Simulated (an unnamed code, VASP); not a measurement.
## CO2: VASP beside the unnamed code

Aim: how closely do two programs agree when they are given the same cell, functional and k mesh? The cell is taken from a series of runs on this material, whose earlier steps may have relaxed, scaled, displaced or heated it; both programs get it as it stands. Other levels of theory on this material are compared in a session of their own.

Method: plane waves, with VASP 6.6.1 beside it; LDA, in the unnamed code.

## Step 1: Starting point

It takes space group I-42d (No. 122, tetragonal). The conventional cell has a = 3.869 Å, b = 3.869 Å, c = 5.894 Å, α = 90.00°, β = 90.00°, γ = 90.00°. Nearest to C lie 4 O at 1.38 Å. Nearest to O lie 2 C at 1.38 Å. Farther neighbours and most contacts between anions are not listed.

## Step 2: unnamed code: relaxation of cell and atoms, LDA

The unnamed code runs on its default PAW (the set named soft_2) files.

The relaxed volume is the usual yardstick between codes: in a stiff, nearly cubic crystal its relative difference is about their pressure difference at one cell divided by the bulk modulus.

The input, input.yaml:

```yaml
crystal:
  lattice:
    - [-1.9342826678, 1.9342826678, 2.947069122]
    - [1.9342826678, -1.9342826678, 2.947069122]
    - [1.9342826678, 1.9342826678, -2.947069122]
  atoms:
    - { symbol: C, position: [0.75, 0.25, 0.5] }
    - { symbol: C, position: [0.0, 0.0, 0.0] }
    - { symbol: O, position: [0.7059072993, 0.125, 0.0809072993] }
    - { symbol: O, position: [0.0440927007, 0.625, 0.9190927007] }
    - { symbol: O, position: [0.375, 0.2940927007, 0.4190927007] }
    - { symbol: O, position: [0.875, 0.9559072993, 0.5809072993] }
kpoints:
  mp_grid: { grid: [8, 8, 8] }
hamiltonian:
  xc: lda
scf:
  occupations: { method: fixed }
output:
  forces: true
  stress: true
  eigenvalues: true
relax:
  adjacent_minimum: "off"
  f_tol: 0.001
  max_steps: 60
  cell: { stress_tol: 0.01 }
```

Command:

```bash
$ dft run input.yaml --threads 8 --pin off --max-ram 14336MiB --backend cpu --events-out ev --progress --plain --runs-dir out
```

Numbers of over 12 decimals in the logs are rounded to 6 here.

Log:

```text
Engine: dft, x86_64-unknown-linux-gnu
Pseudopotentials: kind: paw
Pseudopotential: C, paw, valence charge 4, recommended cutoff 420 eV (normal), C.paw
Pseudopotential: O, paw, valence charge 6, recommended cutoff 420 eV (normal), O.paw
Functional definition: SPW92
  exchange = slater_x
  correlation = pw_c
Crystal: 6 atoms, lattice volume = 44.105 Å³
Basis set: ecut = 420 eV, 901 PW (Γ)
Bands: 22, of which v1, the nominal top of the filled ones, is band 16 counted from 1 (15 counted from 0)
Symmetry: 8 space group operations
Space group: I-42d (ITA 122), of the structure as read, at distance tolerance 3.5e-5 Å
k-points: 59 of 512 (time reversal used)
Non-local potential: C, projectors of the file, l = 0: 2, l = 1: 2, l = 2: 1
Non-local potential: O, projectors of the file, l = 0: 2, l = 1: 2, l = 2: 1
PAW form: soft (Blöchl's): semilocal exchange-correlation on the pseudo side does not see the compensation charge
PAW frozen core: C, regenerated for the run's functional, and the local potential with it (the file was generated under x = pbe(κ = 0.804, μ = 0.219515), c = pbe(β = 0.066725))
PAW frozen core: O, regenerated for the run's functional, and the local potential with it (the file was generated under x = pbe(κ = 0.804, μ = 0.219515), c = pbe(β = 0.066725))
PAW one-centre angular grid: C, 110 points (default); XC on 64 Gauss nodes
PAW one-centre angular grid: O, 110 points (default); XC on 64 Gauss nodes
Initial density: superposition of atomic densities (neutral atoms: chi_scale 0, normalization atom), corrected by the library's trained network
Initial wavefunctions: pseudopotential atomic-orbital guess
Functional: x = slater, c = lda
SCF iter   1: F=—  HF=-2703.109895 eV  |F-HF|=—  |Δ(HF+E_count)|=         —  Δρ=1.14e-2  dr2=4.38e-2  ethr=1.77e-3  ⟨swp⟩=4.9  Hψ=4959  notcnv=0  defer=221
preconditioner: auto → none  [insulator: Δε(μ)=7.537 eV  Ē_g=19.439 eV  n_scr=14 (ndim 8)  ℏωp=31.6 eV  f_vac=0.021  ε∞_Penn≈3.6]
SCF iter   2: F=—  HF=-2703.096142 eV  |F-HF|=—  |Δ(HF+E_count)|=   1.38e-2  Δρ=3.92e-3  dr2=3.12e-3  ethr=1.37e-4  ⟨swp⟩=2.4  Hψ=2554  notcnv=0  defer=233
SCF iter   3: F=—  HF=-2703.095345 eV  |F-HF|=—  |Δ(HF+E_count)|=   7.97e-4  Δρ=1.67e-3  dr2=6.41e-4  ethr=9.74e-6  ⟨swp⟩=2.0  Hψ=2200  notcnv=0  defer=233
SCF iter   4: F=—  HF=-2703.095202 eV  |F-HF|=—  |Δ(HF+E_count)|=   1.43e-4  Δρ=4.99e-4  dr2=2.45e-5  ethr=2.00e-6  ⟨swp⟩=2.0  Hψ=2011  notcnv=0  defer=152
SCF iter   5: F=—  HF=-2703.095200 eV  |F-HF|=—  |Δ(HF+E_count)|=   1.48e-6  Δρ=3.46e-5  dr2=1.17e-7  ethr=7.66e-8  ⟨swp⟩=2.0  Hψ=2137  notcnv=0  defer=106
SCF iter   6: F=-2703.095201 eV  HF=-2703.095200 eV  |F-HF|=1.17e-9  |Δ(HF+E_count)|=   3.72e-8  Δρ=6.58e-6  dr2=4.29e-9  ethr=3.13e-10  ⟨swp⟩=10.0  Hψ=6038  notcnv=0
SCF 1 converged in 6 iterations: F = -2703.095201 eV  dr2 = 4.29e-9
  greatest PAW one-centre occupation: 0.860 electrons in one spin orbital (limit 2), on the O atom at site 3 (counted from 0), in its partial waves of l = 0
relax step   1: F+E_penalty+E_count = -2703.09520050 eV  Δ(F+E_penalty+E_count) = +0.000e0 eV  max|allowed force component| = 3.317e-4 eV/Å  Δτ_max = 0.0000 Å  P = +0.013 GPa  Ω = 44.105 Å³  (6 SCF iters, dr2 threshold 1.00e-7 eV, accepted)
[...]
relax step   2: F+E_penalty+E_count = -2703.09518574 eV  Δ(F+E_penalty+E_count) = +1.476e-5 eV  max|allowed force component| = 1.151e-4 eV/Å  Δτ_max = 0.0000 Å  P = +0.004 GPa  Ω = 44.107 Å³  energy of the carried Pulay correction = -1.493e-5 eV  (3 SCF iters, dr2 threshold 1.41e-9 eV, accepted)
[...]
relax step   3: F+E_penalty+E_count = -2703.09521073 eV  Δ(F+E_penalty+E_count) = -2.499e-5 eV  max|allowed force component| = 8.867e-5 eV/Å  Δτ_max = 0.0000 Å  P = +0.005 GPa  Ω = 44.107 Å³  stress off target by 1.08e-2 GPa  SCF on the basis re-selected at this cell (its energy is not comparable with the rows above)  (4 SCF iters)
[...]
relax step   4: F+E_penalty+E_count = -2703.09520422 eV  Δ(F+E_penalty+E_count) = +6.507e-6 eV  max|allowed force component| = 1.798e-5 eV/Å  Δτ_max = 0.0000 Å  P = +0.000 GPa  Ω = 44.107 Å³  energy of the carried Pulay correction = -6.562e-6 eV  (3 SCF iters, dr2 threshold 2.92e-10 eV, accepted)
[...]
relax step   5: F+E_penalty+E_count = -2703.09518817 eV  Δ(F+E_penalty+E_count) = +1.605e-5 eV  max|allowed force component| = 2.928e-5 eV/Å  Δτ_max = 0.0000 Å  P = +0.000 GPa  Ω = 44.107 Å³  stress off target by 8.80e-4 GPa  SCF on the basis re-selected at this cell (its energy is not comparable with the rows above)  (4 SCF iters)
basis re-selected at this cell: Δ(F+E_penalty+E_count) = +1.605e-5 eV, ΔP = +0.000 GPa vs the last step (what re-selecting the basis moved, of the pressure what is left beyond the Pulay correction that the steps carried, after the strain that the cell walked since its last selection, with what the two solves' SCF thresholds leave and, on support functions, any second-order correction that the steps lacked; it is no m [...]
SCF converged after 4 iterations
Free energy (F): -2703.095188 eV
Harris-Foulkes:  -2703.095188 eV  (|F-HF|=1.82e-12)
Internal energy: -2703.095188 eV  (E = F + TS)
E sigma→0 (E₀):  -2703.095188 eV
Fermi energy:    5.571635 eV
--- Per-component energies (eV) ---
  E_band       = -103.004390
  E_kinetic    = 883.759051
  E_local      = -1710.291267  (includes V_loc(G=0)·N_el)
  E_nonlocal   = 255.159986
  E_hartree    = 560.544123
  E_xc         = -382.507489
  E_vxc        = -487.932926  (∫ρ·V_xc dr)
  E_paw        = -774.248237  (= ΣΔE_a)
  E_vpaw       = -164.797880  (= ΣTr[D̂ρ^β])
  E_aug_tail   = 0.010363  (compensation charges beyond the density's cutoff)
  E_ewald      = -1536.035069
  E_core_change = 0.513351  (= ΣΔE_core)
  E_smearing   = -0.000000  (= −TS)
  E_closure    = 0.000000  (closes the sum)
  Σ components = -2703.095188   (vs F -2703.095188, Δ=0.00e0)
--- Forces (eV/Å), atoms counted from 1 ---
  atom   1  C     -0.00000000    -0.00000000     0.00000000
  atom   2  C     -0.00000000     0.00000000     0.00000000
  atom   3  O      0.00000000     0.00002928     0.00000000
  atom   4  O     -0.00000000    -0.00002928     0.00000000
  atom   5  O     -0.00002928    -0.00000000     0.00000000
  atom   6  O      0.00002928     0.00000000    -0.00000000
  max |Σ_I F_I| component: 1.25e-16 eV/Å
--- Stress (GPa, compression-positive) ---
       -0.000383       0.000000       0.000000
        0.000000      -0.000383      -0.000000
        0.000000      -0.000000       0.000880
  P = ⅓ Tr σ = 0.0000 GPa (0.000 kbar)
--- Band table (eV; the first three rows and the last of 59) ---
  k-point 0: bands = [... 12 lower, 4.1975, 4.6514, 4.6514, 5.1172, 13.1720, 15.2101, 15.2101, 15.5334, ... 2 higher]
  k-point 1: bands = [... 12 lower, 4.3377, 4.3722, 4.5438, 4.9328, 13.3963, 15.2129, 15.3491, 15.8979, ... 2 higher]
  k-point 2: bands = [... 12 lower, 4.2875, 4.3219, 4.6926, 4.8535, 13.8107, 15.2011, 15.9044, 16.1886, ... 2 higher]
  k-point 58: bands = [... 12 lower, 2.6048, 2.6048, 5.5174, 5.5174, 14.5956, 14.5956, 16.6990, 16.6990, ... 2 higher]
--- Relaxed structure (3 steps of the walk, 3 accepted, 2 SCFs on fresh bases) ---
  F+E_penalty+E_count = -2703.09518817 eV   max|allowed force component| = 2.928e-5 eV/Å   (the final SCF, on the basis selected at the relaxed cell)
  cell:  # Å, volume = 44.1070 Å³
    - [-1.934244, 1.934244, 2.947305]
    - [1.934244, -1.934244, 2.947305]
    - [1.934244, 1.934244, -2.947305]
  atoms:
    - { symbol: C, position: [0.750000, 0.250000, 0.500000] }
    - { symbol: C, position: [0, 0, 0] }
    - { symbol: O, position: [0.705905, 0.125, 0.080905] }
    - { symbol: O, position: [0.044095, 0.625000, 0.919095] }
    - { symbol: O, position: [0.375000, 0.294095, 0.419095] }
    - { symbol: O, position: [0.875000, 0.955905, 0.580905] }
```

The job ended after 3 s (8 threads of Intel Xeon 6975P-C (Granite Rapids), shared host; peak memory 0.52 GiB).

## Step 3: VASP: relaxation of cell and atoms, LDA

The same cell, functional (in two slightly different forms) and mesh now go to VASP, with its own data sets.

Lines of VASP's logs that name or quote its potential files are left out.

The input, INCAR:

```
SYSTEM = CO2
PREC = Accurate
ENCUT = 600
EDIFF = 1E-07
NELM = 120
ISMEAR = 0
SIGMA = 0.01
LREAL = .FALSE.
ALGO = Normal
GGA = PW92
NBANDS = 22
LORBIT = 11
LWAVE = .FALSE.
LCHARG = .FALSE.
ISIF = 3
IBRION = 2
NSW = 80
EDIFFG = -0.005
LASPH = .TRUE.
GGA_COMPAT = .FALSE.
NELMIN = 4
EFERMI = MIDGAP
KPAR = 2
```

The input, POSCAR:

```
CO2
1.0
   -1.9342830000      1.9342830000      2.9470690000
    1.9342830000     -1.9342830000      2.9470690000
    1.9342830000      1.9342830000     -2.9470690000
C O
2 4
Direct
    0.7500000848      0.2500000848      0.5000000000
    0.0000000848      0.0000000848      0.0000000000
    0.7059074546      0.1250000848      0.0809073698
    0.0440927150      0.6250000848      0.9190926302
    0.3750000848      0.2940927150      0.4190926302
    0.8750000848      0.9559074546      0.5809073698
```

The input, KPOINTS:

```
Automatic mesh
0
Gamma
8 8 8
0 0 0
```

Potentials, in the order of the species: C and O (LDA family, release 64).

Command:

```bash
$ mpirun -np 2 vasp_std
```

Log:

```text
[banner, memory and clock lines left out]
running    2 mpi-ranks, on    1 nodes
 distrk:  each k-point on    1 cores,    2 groups
 distr:  one band on    1 cores,    1 groups

 POSCAR found type information on POSCAR C O
 POSCAR found :  2 types and       6 ions
|                                                                             |
|               ----> ADVICE to this user running VASP <----                  |
|                                                                             |
|     You enforced a specific xc type in the INCAR file but a different       |
|     [... a line on the potential file left out ...]
|     I HOPE YOU KNOW WHAT YOU ARE DOING!                                     |
|                                                                             |

 LDA part: xc-table for (Slater(with rela. corr.)+PW92), standard interpolation
 POSCAR, INCAR and KPOINTS ok, starting setup
 FFT: planning ... GRIDC
 FFT: planning ... GRID_SOFT
 FFT: planning ... GRID
 WAVECAR not read
 entering main loop
       N       E                     dE             d eps       ncg     rms          rms(c)
DAV:   1     0.178521487724E+03    0.17852E+03   -0.20785E+04  2596   0.163E+03
DAV:   2    -0.442222845823E+02   -0.22274E+03   -0.21503E+03  3474   0.342E+02
DAV:   3    -0.523464402267E+02   -0.81242E+01   -0.80883E+01  3298   0.666E+01
DAV:   4    -0.524256491197E+02   -0.79209E-01   -0.79107E-01  3190   0.735E+00
DAV:   5    -0.524268347504E+02   -0.11856E-02   -0.11853E-02  3292   0.882E-01    0.130E+01
DAV:   6    -0.493557613234E+02    0.30711E+01   -0.89168E+00  3178   0.229E+01    0.519E+00
DAV:   7    -0.492525593520E+02    0.10320E+00   -0.64933E-01  3172   0.605E+00    0.280E+00
DAV:   8    -0.492018848319E+02    0.50675E-01   -0.87720E-02  3004   0.260E+00    0.497E-01
DAV:   9    -0.491981589761E+02    0.37259E-02   -0.17885E-02  3154   0.111E+00    0.195E-01
DAV:  10    -0.491979304601E+02    0.22852E-03   -0.18698E-03  3184   0.351E-01    0.557E-02
DAV:  11    -0.491978909737E+02    0.39486E-04   -0.14727E-04  3214   0.939E-02    0.183E-02
DAV:  12    -0.491978910997E+02   -0.12606E-06   -0.12366E-05  3148   0.282E-02    0.347E-03
DAV:  13    -0.491978910934E+02    0.63878E-08   -0.19647E-06  3220   0.100E-02    0.214E-03
DAV:  14    -0.491978910264E+02    0.66912E-07   -0.21665E-07  2314   0.410E-03
   1 F= -.49197891E+02 E0= -.49197891E+02  d E =-.491979E+02
[...]
2 F= -.49195666E+02 E0= -.49195666E+02  d E =0.222465E-02
[...]
3 F= -.49199000E+02 E0= -.49199000E+02  d E =-.110915E-02
[...]
4 F= -.49199000E+02 E0= -.49199000E+02  d E =-.110885E-02
[...]
5 F= -.49199011E+02 E0= -.49199011E+02  d E =-.115552E-04
 trial-energy change:   -0.000012  1 .order   -0.000012   -0.000014   -0.000010
 step:   2.8315(harm=  2.8315)  dis= 0.00095  next Energy=   -49.199023 (dE=-0.227E-04)
 bond charge predicted
       N       E                     dE             d eps       ncg     rms          rms(c)
DAV:   1    -0.491990990018E+02   -0.87570E-04   -0.12203E-02  2596   0.855E-01    0.723E-02
DAV:   2    -0.491990340224E+02    0.64979E-04   -0.36094E-04  3286   0.147E-01    0.242E-02
DAV:   3    -0.491990243940E+02    0.96284E-05   -0.20954E-05  3214   0.347E-02    0.962E-03
DAV:   4    -0.491990228317E+02    0.15623E-05   -0.43436E-06  3280   0.171E-02    0.203E-03
DAV:   5    -0.491990228209E+02    0.10762E-07   -0.35584E-07  2956   0.483E-03
   6 F= -.49199023E+02 E0= -.49199023E+02  d E =-.229468E-04
 curvature:  -1.40 expect dE=-0.786E-05 dE for cont linesearch -0.464E-07
 trial: gam= 0.22602 g(F)=  0.436E-07 g(S)=  0.558E-05 ort = 0.724E-06 (trialstep = 0.126E+01)
 search vector abs. value=  0.676E-05
 reached required accuracy - stopping structural energy minimisation
```

From OUTCAR (step 3):

```text
ion  position               nearest neighbor table
   1  0.750  0.250  0.500-   3 1.38   4 1.38   5 1.38   6 1.38
   2  0.000  0.000  0.000-   3 1.38   4 1.38   5 1.38   6 1.38
   3  0.706  0.125  0.081-   1 1.38   2 1.38
   4  0.044  0.625  0.919-   1 1.38   2 1.38
   5  0.375  0.294  0.419-   1 1.38   2 1.38
   6  0.875  0.956  0.581-   1 1.38   2 1.38

  LATTYP: Found a body centered tetragonal cell.
 ALAT       =     3.8685660000
 C/A-ratio  =     1.5235976328

 Subroutine GETGRP returns: Found  8 space group operations
 (whereof  4 operations were pure point group operations)

The static configuration has the point symmetry S_4 .
 The point group associated with its full space group is D_2d.

 Found     59 irreducible k-points:

   k-points           NKPTS =     59   k-points in BZ     NKDIM =     59   number of bands    NBANDS=     22

   dimension x,y,z NGX =    32 NGY =   32 NGZ =   32
   dimension x,y,z NGXF=    64 NGYF=   64 NGZF=   64

   ENCUT  =  600.0 eV  44.10 Ry    6.64 a.u.   8.03  8.03  8.03*2*pi/ulx,y,z

   NELECT =      32.0000    total number of electrons

 k-points in reciprocal lattice and weights: Automatic mesh
   0.00000000  0.00000000  0.00000000       0.002
   0.12500000 -0.00000000  0.00000000       0.016
   0.25000000 -0.00000000  0.00000000       0.016
   0.37500000 -0.00000000  0.00000000       0.016
   0.50000000 -0.00000000  0.00000000       0.008
   0.12500000  0.12500000  0.00000000       0.016
   0.25000000  0.12500000  0.00000000       0.031
   0.37500000  0.12500000  0.00000000       0.031
   0.50000000  0.12500000  0.00000000       0.031
[...]
-0.37500000 -0.37500000  0.37500000       0.004
   0.50000000  0.50000000  0.50000000       0.002

 average (electrostatic) potential at core
       1 -58.9532       2 -58.9532       3 -73.1350       4 -73.1350       5 -73.1350
       6 -73.1350

 E-fermi :   6.3773

 k-point     1 :       0.0000    0.0000    0.0000
  band No.  band energies     occupation
    ...
     12       1.2469      2.00000
     13       1.2469      2.00000
     14       1.7029      2.00000
     15       1.7029      2.00000
     16       2.1563      2.00000
     17      10.1268      0.00000
     18      12.1664      0.00000
     19      12.1664      0.00000
     20      12.4914      0.00000
     21      14.9311      0.00000
    ...

 k-point     2 :       0.1250   -0.0000    0.0000
  band No.  band energies     occupation
    ...
     12       1.0940      2.00000
     13       1.3180      2.00000
     14       1.4736      2.00000
     15       1.7026      2.00000
     16       2.0313      2.00000
     17      10.3501      0.00000
     18      12.1265      0.00000
     19      12.2060      0.00000
     20      12.8105      0.00000
     21      14.7664      0.00000
    ...

 k-point     3 :       0.2500   -0.0000    0.0000
  band No.  band energies     occupation
    ...
     12       0.2217      2.00000
     13       0.9506      2.00000
     14       1.6527      2.00000
     15       1.7155      2.00000
     16       2.1258      2.00000
     17      10.7851      0.00000
     18      12.1173      0.00000
     19      12.2824      0.00000
     20      13.3572      0.00000
     21      14.5717      0.00000
    ...

  Total        0.0005155      0.0005155      0.0263414      0.0000000      0.0000000      0.0000000
  in kB        0.0186808      0.0186808      0.9544975      0.0000000      0.0000000      0.0000000
  external PRESSURE =       0.3306197 kB  Pullay stress =       0.0000000 kB

  energy-cutoff  :      600.00
  volume of cell :       44.22
      direct lattice vectors                 reciprocal lattice vectors
    -1.935724477  1.935724477  2.950036402     0.000000000  0.258301223  0.169489434
     1.935724477 -1.935724477  2.950036402     0.258301223  0.000000000  0.169489434
     1.935724477  1.935724477 -2.950036402     0.258301223  0.258301223  0.000000000

 POSITION                                       TOTAL-FORCE (eV/Angst)
 -----------------------------------------------------------------------------------
     -0.00000      1.93572      1.47502         0.000000     -0.000000      0.000000
      0.00000      0.00000      0.00000         0.000000     -0.000000      0.000000
     -0.96786      1.27822      2.21253         0.000000     -0.000475     -0.000000
      2.90359      0.65750     -0.73751         0.000000      0.000475      0.000000
      0.65750      0.96786      0.73751         0.000475     -0.000000      0.000000
      1.27822      0.96786      3.68755        -0.000475     -0.000000     -0.000000
 -----------------------------------------------------------------------------------
    total drift:                                0.000029     -0.000032     -0.001288

  FREE ENERGIE OF THE ION-ELECTRON SYSTEM (eV)
  ---------------------------------------------------
  free  energy   TOTEN  =       -49.1990228209 eV

  energy  without entropy=      -49.1990228209  energy(sigma->0) =      -49.19902282

 reached required accuracy - stopping structural energy minimisation

 total charge
# of ion       s       p       d       tot
------------------------------------------
    1        0.786   1.613   0.000   2.399
    2        0.786   1.613   0.000   2.399
    3        1.553   3.641   0.000   5.194
    4        1.553   3.641   0.000   5.194
    5        1.553   3.641   0.000   5.194
    6        1.553   3.641   0.000   5.194
--------------------------------------------------
tot          7.783  17.791   0.000  25.574

[... 3 further parts left out ...]
```

The run keeps the 8 symmetry operations of its start, so it cannot find a distortion of lower symmetry.

## Step 4: Comparison

Known differences besides the potentials themselves: fixed occupations in the unnamed code, narrow Gaussian smearing in VASP; the cutoff is 420 eV in the unnamed code and 600 eV in VASP; VASP's log shows a relativistic correction to its local exchange, the unnamed code's none; the unnamed code adds a Pulay correction to the stress that steers its cell, VASP none. Total energies have different zeros and are not compared.

The two programs side by side:

```
                                         quantity  unnamed  VASP  difference
                                      volume (Å³)   44.11  44.22     -0.25 %
edge a after relaxation, in the typed setting (Å)   4.021  4.024     -0.08 %
```

## Step 5: Results

```yaml
difference_in_volume_relaxation_of_cell_and_atoms_lda: -0.25 %
```

The difference in volume is -0.25 % (relaxation of cell and atoms, LDA), within the 1.2 % picked in this series as the mark of a large difference, as far as the stopping tolerances let one tell. 5 further pairs of this series are not shown here. Such differences can come from data sets, numerical settings and the points named under the comparisons, not from the functional's error against experiment.

[Lines on the potential files, build, host, timing and source positions are cut from VASP's logs without a mark.]

[Logs are printed without paths, hosts, clocks, repeated set-up lines and the standing remarks that a program may print on its own settings, such as how far it seeks lower states.]

[Hosts, paths, dates, database ids (printed as entryN), source tags and the programs' standing remarks are cut or masked in the printed files.]

[VASP runs that did not converge can be left out without a line of their own.]
